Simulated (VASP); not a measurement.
# MoPt (Pmma) in VASP: further runs

The runs below take MoPt through single point, with PBEsol.

Everything below comes from runs of VASP 6.6.1. Logs are shortened: lines on timing, memory, paths and dates and some standing lists are left out, and cuts for length are marked.

### Step 1. The cell of the first run

The structure is orthorhombic, space group Pmma (No. 51). The conventional cell has a = 4.436 Å, b = 2.709 Å, c = 4.914 Å, α = 90.00°, β = 90.00°, γ = 90.00°. Within 3.6 Å of Mo (site symmetry mm2) lie 4 Mo at 2.71 to 2.73 Å and 8 Pt at 2.74 to 2.81 Å. Within 3.6 Å of Pt (site symmetry mm2) lie 4 Pt at 2.71 to 2.73 Å and 8 Mo at 2.74 to 2.81 Å.

### Step 2. Single point, PBEsol

File INCAR:

```
SYSTEM = MoPt
PREC     = Accurate       ! precision mode
ENCUT    = 520            ! plane-wave cutoff, eV
EDIFF    = 1E-7           ! SCF threshold, eV
ISMEAR   = -1             ! smearing method
SIGMA    = 0.1            ! smearing width, eV
LREAL    = .False.        ! projectors in reciprocal space
LASPH    = .True.         ! aspherical terms in the spheres
NELM     = 80             ! most SCF steps
ALGO     = Normal         ! electronic algorithm
ISIF     = 2              ! what is computed and relaxed
LWAVE    = .False.        ! write WAVECAR
LCHARG   = .False.        ! write CHGCAR
GGA      = PS             ! functional
NBANDS   = 32             ! bands
```

File KPOINTS:

```
regular mesh
0
Gamma
  5 8 5
  0 0 0
```

File POSCAR:

```
MoPt
1.0
    4.4364588685      0.0000000000      0.0000000000
    0.0000000000      2.7092109214      0.0000000000
    0.0000000000      0.0000000000      4.9139276492
Mo Pt
2 2
Direct
    0.2500000000      0.0000000000      0.1617500000
    0.7500000000      0.0000000000      0.8382500000
    0.2500000000      0.5000000000      0.6627300000
    0.7500000000      0.5000000000      0.3372700000
```

Potentials or basis: VASP PAW PBE potentials, release 64 (Mo_sv, Pt).

Run with:

```sh
$ cat potpaw_PBE.64/Mo_sv/POTCAR potpaw_PBE.64/Pt/POTCAR > POTCAR
$ mpirun -np 1 vasp_std > vasp.out
```

OUTCAR:

```text
SYSTEM = MoPt
   PREC = Accurate
   ENCUT = 520
   EDIFF = 1E-7
   ISMEAR = -1
   LREAL = .False.
   LASPH = .True.
   NELM = 80
   ISIF = 2
   GGA = PS

 ion  position               nearest neighbor table
   1  0.250  0.000  0.162-   2 2.73   2 2.73   4 2.74   4 2.74   4 2.74   4 2.74   3 2.80   3 2.80
                             3 2.81   3 2.81
   2  0.750  0.000  0.838-   1 2.73   1 2.73   3 2.74   3 2.74   3 2.74   3 2.74   4 2.80   4 2.80
                             4 2.81   4 2.81
   3  0.250  0.500  0.663-   4 2.73   4 2.73   2 2.74   2 2.74   2 2.74   2 2.74   1 2.80   1 2.80
                             1 2.81   1 2.81
   4  0.750  0.500  0.337-   3 2.73   3 2.73   1 2.74   1 2.74   1 2.74   1 2.74   2 2.80   2 2.80
                             2 2.81   2 2.81

  LATTYP: Found a simple orthorhombic cell.
 ALAT       =     2.7092109214
 B/A-ratio  =     1.6375465024
 C/A-ratio  =     1.8137855604

  Lattice vectors:

 A1 = (   0.0000000000,  -2.7092109214,   0.0000000000)
 A2 = (   4.4364588685,   0.0000000000,   0.0000000000)
 A3 = (   0.0000000000,   0.0000000000,   4.9139276492)

Analysis of symmetry for initial positions (statically):
=====================================================================
 Subroutine PRICEL returns:
 Original cell was already a primitive cell.

 Routine SETGRP: Setting up the symmetry group for a
 simple orthorhombic supercell.

 Subroutine GETGRP returns: Found  8 space group operations
 (whereof  4 operations were pure point group operations)
 out of a pool of  8 trial point group operations.

The static configuration has the point symmetry C_2h.
 The point group associated with its full space group is D_2h.

Analysis of symmetry for dynamics (positions and initial velocities):
=====================================================================
 Subroutine PRICEL returns:
 Original cell was already a primitive cell.

 Routine SETGRP: Setting up the symmetry group for a
 simple orthorhombic supercell.

 Subroutine GETGRP returns: Found  8 space group operations
 (whereof  4 operations were pure point group operations)
 out of a pool of  8 trial point group operations.

The dynamic configuration has the point symmetry C_2h.
 The point group associated with its full space group is D_2h.

 Subroutine INISYM returns: Found  8 space group operations
 (whereof  4 operations are pure point group operations),
 and found     1 'primitive' translations

----------------------------------------------------------------------------------------

                                     Primitive cell

  volume of cell :      59.0620

  direct lattice vectors                    reciprocal lattice vectors
     4.436458868  0.000000000  0.000000000     0.225404997  0.000000000  0.000000000
     0.000000000  2.709210921  0.000000000     0.000000000  0.369111165  0.000000000
     0.000000000  0.000000000  4.913927649     0.000000000  0.000000000  0.203503200

  length of vectors
     4.436458868  2.709210921  4.913927649     0.225404997  0.369111165  0.203503200

  position of ions in fractional coordinates (direct lattice)
     0.250000000  0.000000000  0.161750000
     0.750000000  0.000000000  0.838250000
     0.250000000  0.500000000  0.662730000
     0.750000000  0.500000000  0.337270000

  ion indices of the primitive-cell ions
   primitive index   ion index
                 1           1
                 2           2
                 3           3
                 4           4

----------------------------------------------------------------------------------------

 KPOINTS: regular mesh

Automatic generation of k-mesh.
 Grid dimensions read from file:
 generate k-points for:    5    8    5

 Generating k-lattice:

  Cartesian coordinates                     Fractional coordinates (reciprocal lattice)
     0.045080999  0.000000000  0.000000000     0.200000000  0.000000000  0.000000000
     0.000000000  0.046138896  0.000000000     0.000000000  0.125000000  0.000000000
     0.000000000  0.000000000  0.040700640     0.000000000  0.000000000  0.200000000

  Length of vectors
     0.045080999  0.046138896  0.040700640

  Shift w.r.t. Gamma in fractional coordinates (k-lattice)
     0.000000000  0.000000000  0.000000000

 Subroutine IBZKPT returns following result:
 ===========================================

 Found     45 irreducible k-points:

 Following reciprocal coordinates:
            Coordinates               Weight
  0.000000  0.000000  0.000000      1.000000
  0.200000  0.000000  0.000000      2.000000
  0.400000  0.000000  0.000000      2.000000
  0.000000  0.125000  0.000000      2.000000
  0.200000  0.125000  0.000000      4.000000
  0.400000  0.125000  0.000000      4.000000
[... 16 lines left out ...]
  0.200000  0.250000  0.200000      8.000000
  0.400000  0.250000  0.200000      8.000000
 [... further k-points ...]
   k-points           NKPTS =     45   k-points in BZ     NKDIM =     45   number of bands    NBANDS=     32
   number of dos      NEDOS =    301   number of ions     NIONS =      4
   total plane-waves  NPLWV =  28800
   dimension x,y,z NGX =    36 NGY =   20 NGZ =   40
   dimension x,y,z NGXF=    72 NGYF=   40 NGZF=   80
   ions per type =               2   2
   NGX,Y,Z   is equivalent  to a cutoff of  13.49, 12.27, 13.53 a.u.
   NGXF,Y,Z  is equivalent  to a cutoff of  26.98, 24.55, 27.07 a.u.
 SYSTEM =  MoPt
   PREC   = accura    normal or accurate (medium, high low for compatibility)
   ISTART =      0    job   : 0-new  1-cont  2-samecut
   ICHARG =      2    charge: 1-file 2-atom 10-const
   ISPIN  =      1    spin polarized calculation?
   LNONCOLLINEAR =      F non collinear calculations
   LSORBIT =      F    spin-orbit coupling
   LASPH  =      T    aspherical Exc in radial PAW
   ENCUT  =  520.0 eV  38.22 Ry    6.18 a.u.   8.25  5.04  9.14*2*pi/ulx,y,z
   NELM   =     80;   NELMIN=  2; NELMDL= -5     # of ELM steps
   EDIFF  = 0.1E-06   stopping-criterion for ELM
   LREAL  =      F    real-space projection
   EDIFFG = 0.1E-05   stopping-criterion for IOM
   NSW    =      0    number of steps for IOM
   IBRION =     -1    ionic relax: 0-MD 1-quasi-New 2-CG
   NFREE  =      0    steps in history (QN), initial steepest desc. (CG)
   ISIF   =      2    stress and relaxation
   ISYM   =      2    0-nonsym 1-usesym 2-fastsym
   POTIM  = 0.5000    time-step for ionic-motion
   TEBEG  =    0.0;   TEEND  =   0.0 temperature during run
   PSTRESS=    0.0 pullay stress
   NELECT =      48.0000    total number of electrons
   NUPDOWN=      -1.0000    fix difference up-down
   EMIN   =  10.00;   EMAX   =-10.00  energy-range for DOS
   EFERMI =   0.00;   METHOD = LEGACY
   ISMEAR =    -1;   SIGMA  =   0.10  broadening in eV -4-tet -1-fermi 0-gaus
   EFERMI_NEDOS =   21; number of points for ismear=-14 and -15
   IALGO  =     38    algorithm
   IMIX   =      4    mixing-type and parameters
     AMIX     =   0.40;   BMIX     =  1.00
     AMIX_MAG =   1.60;   BMIX_MAG =  1.00
  volume/ion in A,a.u.               =      14.77        99.64
  Fermi-wavevector in a.u.,A,eV,Ry     =   1.527751  2.887031 31.756311  2.334023
  Thomas-Fermi vector in A             =   2.635604
   LORBIT       =      0    0 simple, 1 ext, 2 COOP (PROOUT), +10 PAW based schemes
   GGA     = PS    functional components
   LHFCALC =     F    Hartree Fock is set to
   AEXX    =    0.0000 exact exchange contribution
   IVDW    =     0    specifies the selected vdW correction
   LEPSILON=     F    determine dielectric tensor
   LRPA    =     F    only Hartree local field effects (RPA)
 non-spin polarized calculation
  energy-cutoff  :      520.00
  volume of cell :       59.06
 maximum number of plane-waves:      1610
 NGX is ok and might be reduce to    36
   NGX = 17   NGY = 11   NGZ = 19

 number of electron      47.9999991 magnetization

 Free energy of the ion-electron system (eV)
  ---------------------------------------------------
  ext. energy  EPLUGINS =         0.00000000
  ---------------------------------------------------
  free energy    TOTEN  =       -38.95102677 eV

  energy without entropy =      -38.85761280  energy(sigma->0) =      -38.90431978

 E-fermi :  12.7344     XC(G=0): -13.8118

 val. band max:       12.7319893836   @ k =   0.0000   0.2500   0.0000
 cond. band min:      12.7542870890   @ k =   0.2000   0.3750   0.0000
 fundamental gap:      0.0222977054
 Fermi energy:        12.7343522069

 k-point     1 :       0.0000    0.0000    0.0000
  band No.  band energies     occupation
      1     -48.4027      2.00000
      2     -48.2865      2.00000
      3     -22.7535      2.00000
      4     -22.6493      2.00000
      5     -22.3860      2.00000
      6     -22.1480      2.00000
[... 24 lines left out ...]
     31      16.8305      0.00000
     32      17.8144      0.00000

 k-point     2 :       0.2000    0.0000    0.0000
  band No.  band energies     occupation
      1     -48.3914      2.00000
      2     -48.2974      2.00000
      3     -22.7634      2.00000
      4     -22.6682      2.00000
      5     -22.3458      2.00000
      6     -22.1650      2.00000
[... 24 lines left out ...]
     31      16.1912      0.00000
     32      17.4181      0.00000

 k-point     3 :       0.4000    0.0000    0.0000
  band No.  band energies     occupation
      1     -48.3620      2.00000
      2     -48.3261      2.00000
      3     -22.7577      2.00000
      4     -22.7157      2.00000
      5     -22.2705      2.00000
      6     -22.2076      2.00000
[... 24 lines left out ...]
     31      15.4725      0.00000
     32      16.3179      0.00000

 k-point     4 :       0.0000    0.1250    0.0000
  band No.  band energies     occupation
      1     -48.3844      2.00000
      2     -48.2689      2.00000
      3     -22.7355      2.00000
      4     -22.6317      2.00000
      5     -22.3705      2.00000
      6     -22.1343      2.00000
[... 24 lines left out ...]
     31      17.2567      0.00000
     32      18.1632      0.00000

 k-point     5 :       0.2000    0.1250    0.0000
  band No.  band energies     occupation
      1     -48.3732      2.00000
      2     -48.2797      2.00000
      3     -22.7444      2.00000
      4     -22.6512      2.00000
      5     -22.3309      2.00000
      6     -22.1504      2.00000
[... 584 lines left out ...]
     31      15.9495      0.00000
     32      17.0194      0.00000

 k-point    22 :       0.0000    0.2500    0.2000
  band No.  band energies     occupation
      1     -48.3396      2.00000
      2     -48.2261      2.00000
      3     -22.6904      2.00000
      4     -22.5865      2.00000
      5     -22.5099      2.00000
      6     -22.3986      2.00000
[... 24 lines left out ...]
     31      19.3824      0.00000
     32      19.3858      0.00000

 k-point    23 :       0.2000    0.2500    0.2000
  band No.  band energies     occupation
      1     -48.3287      2.00000
      2     -48.2369      2.00000
      3     -22.6995      2.00000
      4     -22.6093      2.00000
      5     -22.4982      2.00000
      6     -22.4074      2.00000
[... 24 lines left out ...]
     31      17.4719      0.00000
     32      19.9960      0.00000

 k-point    24 :       0.4000    0.2500    0.2000
  band No.  band energies     occupation
      1     -48.3003      2.00000
      2     -48.2653      2.00000
      3     -22.6962      2.00000
      4     -22.6589      2.00000
      5     -22.4687      2.00000
      6     -22.4339      2.00000
[... 24 lines left out ...]
     31      17.4072      0.00000
     32      18.5716      0.00000

 [... further k-points ...]
[... 5 lines left out ...]
  --------------------------------------------------------------------------------------
  -------------------------------------------------------------------------------------
  Total        1.1075766      1.1499173      0.5311963      0.0000000      0.0000000      0.0000000
  in kB       30.0452851     31.1938633     14.4097885      0.0000000      0.0000000      0.0000000
  external PRESSURE =      25.2163123 kB  Pullay stress =       0.0000000 kB

 VOLUME and BASIS-vectors are now :
 -----------------------------------------------------------------------------
  energy-cutoff  :      520.00
  volume of cell :       59.06
      direct lattice vectors                 reciprocal lattice vectors
     4.436458868  0.000000000  0.000000000     0.225404997  0.000000000  0.000000000
     0.000000000  2.709210921  0.000000000     0.000000000  0.369111165  0.000000000
     0.000000000  0.000000000  4.913927649     0.000000000  0.000000000  0.203503200

 POSITION                                       TOTAL-FORCE (eV/Angst)
 -----------------------------------------------------------------------------------
      1.10911      0.00000      0.79483         0.000000     -0.000000      0.065267
      3.32734      0.00000      4.11910        -0.000000     -0.000000     -0.065267
      1.10911      1.35461      3.25661        -0.000000      0.000000      0.122908
      3.32734      1.35461      1.65732         0.000000     -0.000000     -0.122908
 -----------------------------------------------------------------------------------
    total drift:                                0.000000     -0.000000      0.000000

  FREE ENERGIE OF THE ION-ELECTRON SYSTEM (eV)
  ---------------------------------------------------
  free  energy   TOTEN  =       -38.9510267725 eV

  energy  without entropy=      -38.8576127974  energy(sigma->0) =      -38.90431978
```

Run time: 96 s. Hardware: 1 thread of Intel Xeon 8259CL, shared host; peak memory 0.22 GiB.

What came out:

```
Free energy            : -38.9510 eV
Pressure               : 2.5 GPa
Largest force          : 0.123 eV/Å
Band gap on the k mesh : zero (bands 24 and 25 overlap by 2.17 eV)
```

Forces in eV/Å, atoms in the order of the input:
```
Mo   0.000  0.000  0.065
Mo   0.000  0.000 -0.065
Pt   0.000  0.000  0.123
Pt   0.000  0.000 -0.123
```

Caveat: the PAW data sets were made with another functional, which shifts forces and pressure a little; spin-orbit coupling is left out, which moves the levels of the heavy elements.

(Part 1 of 3 ends here.)
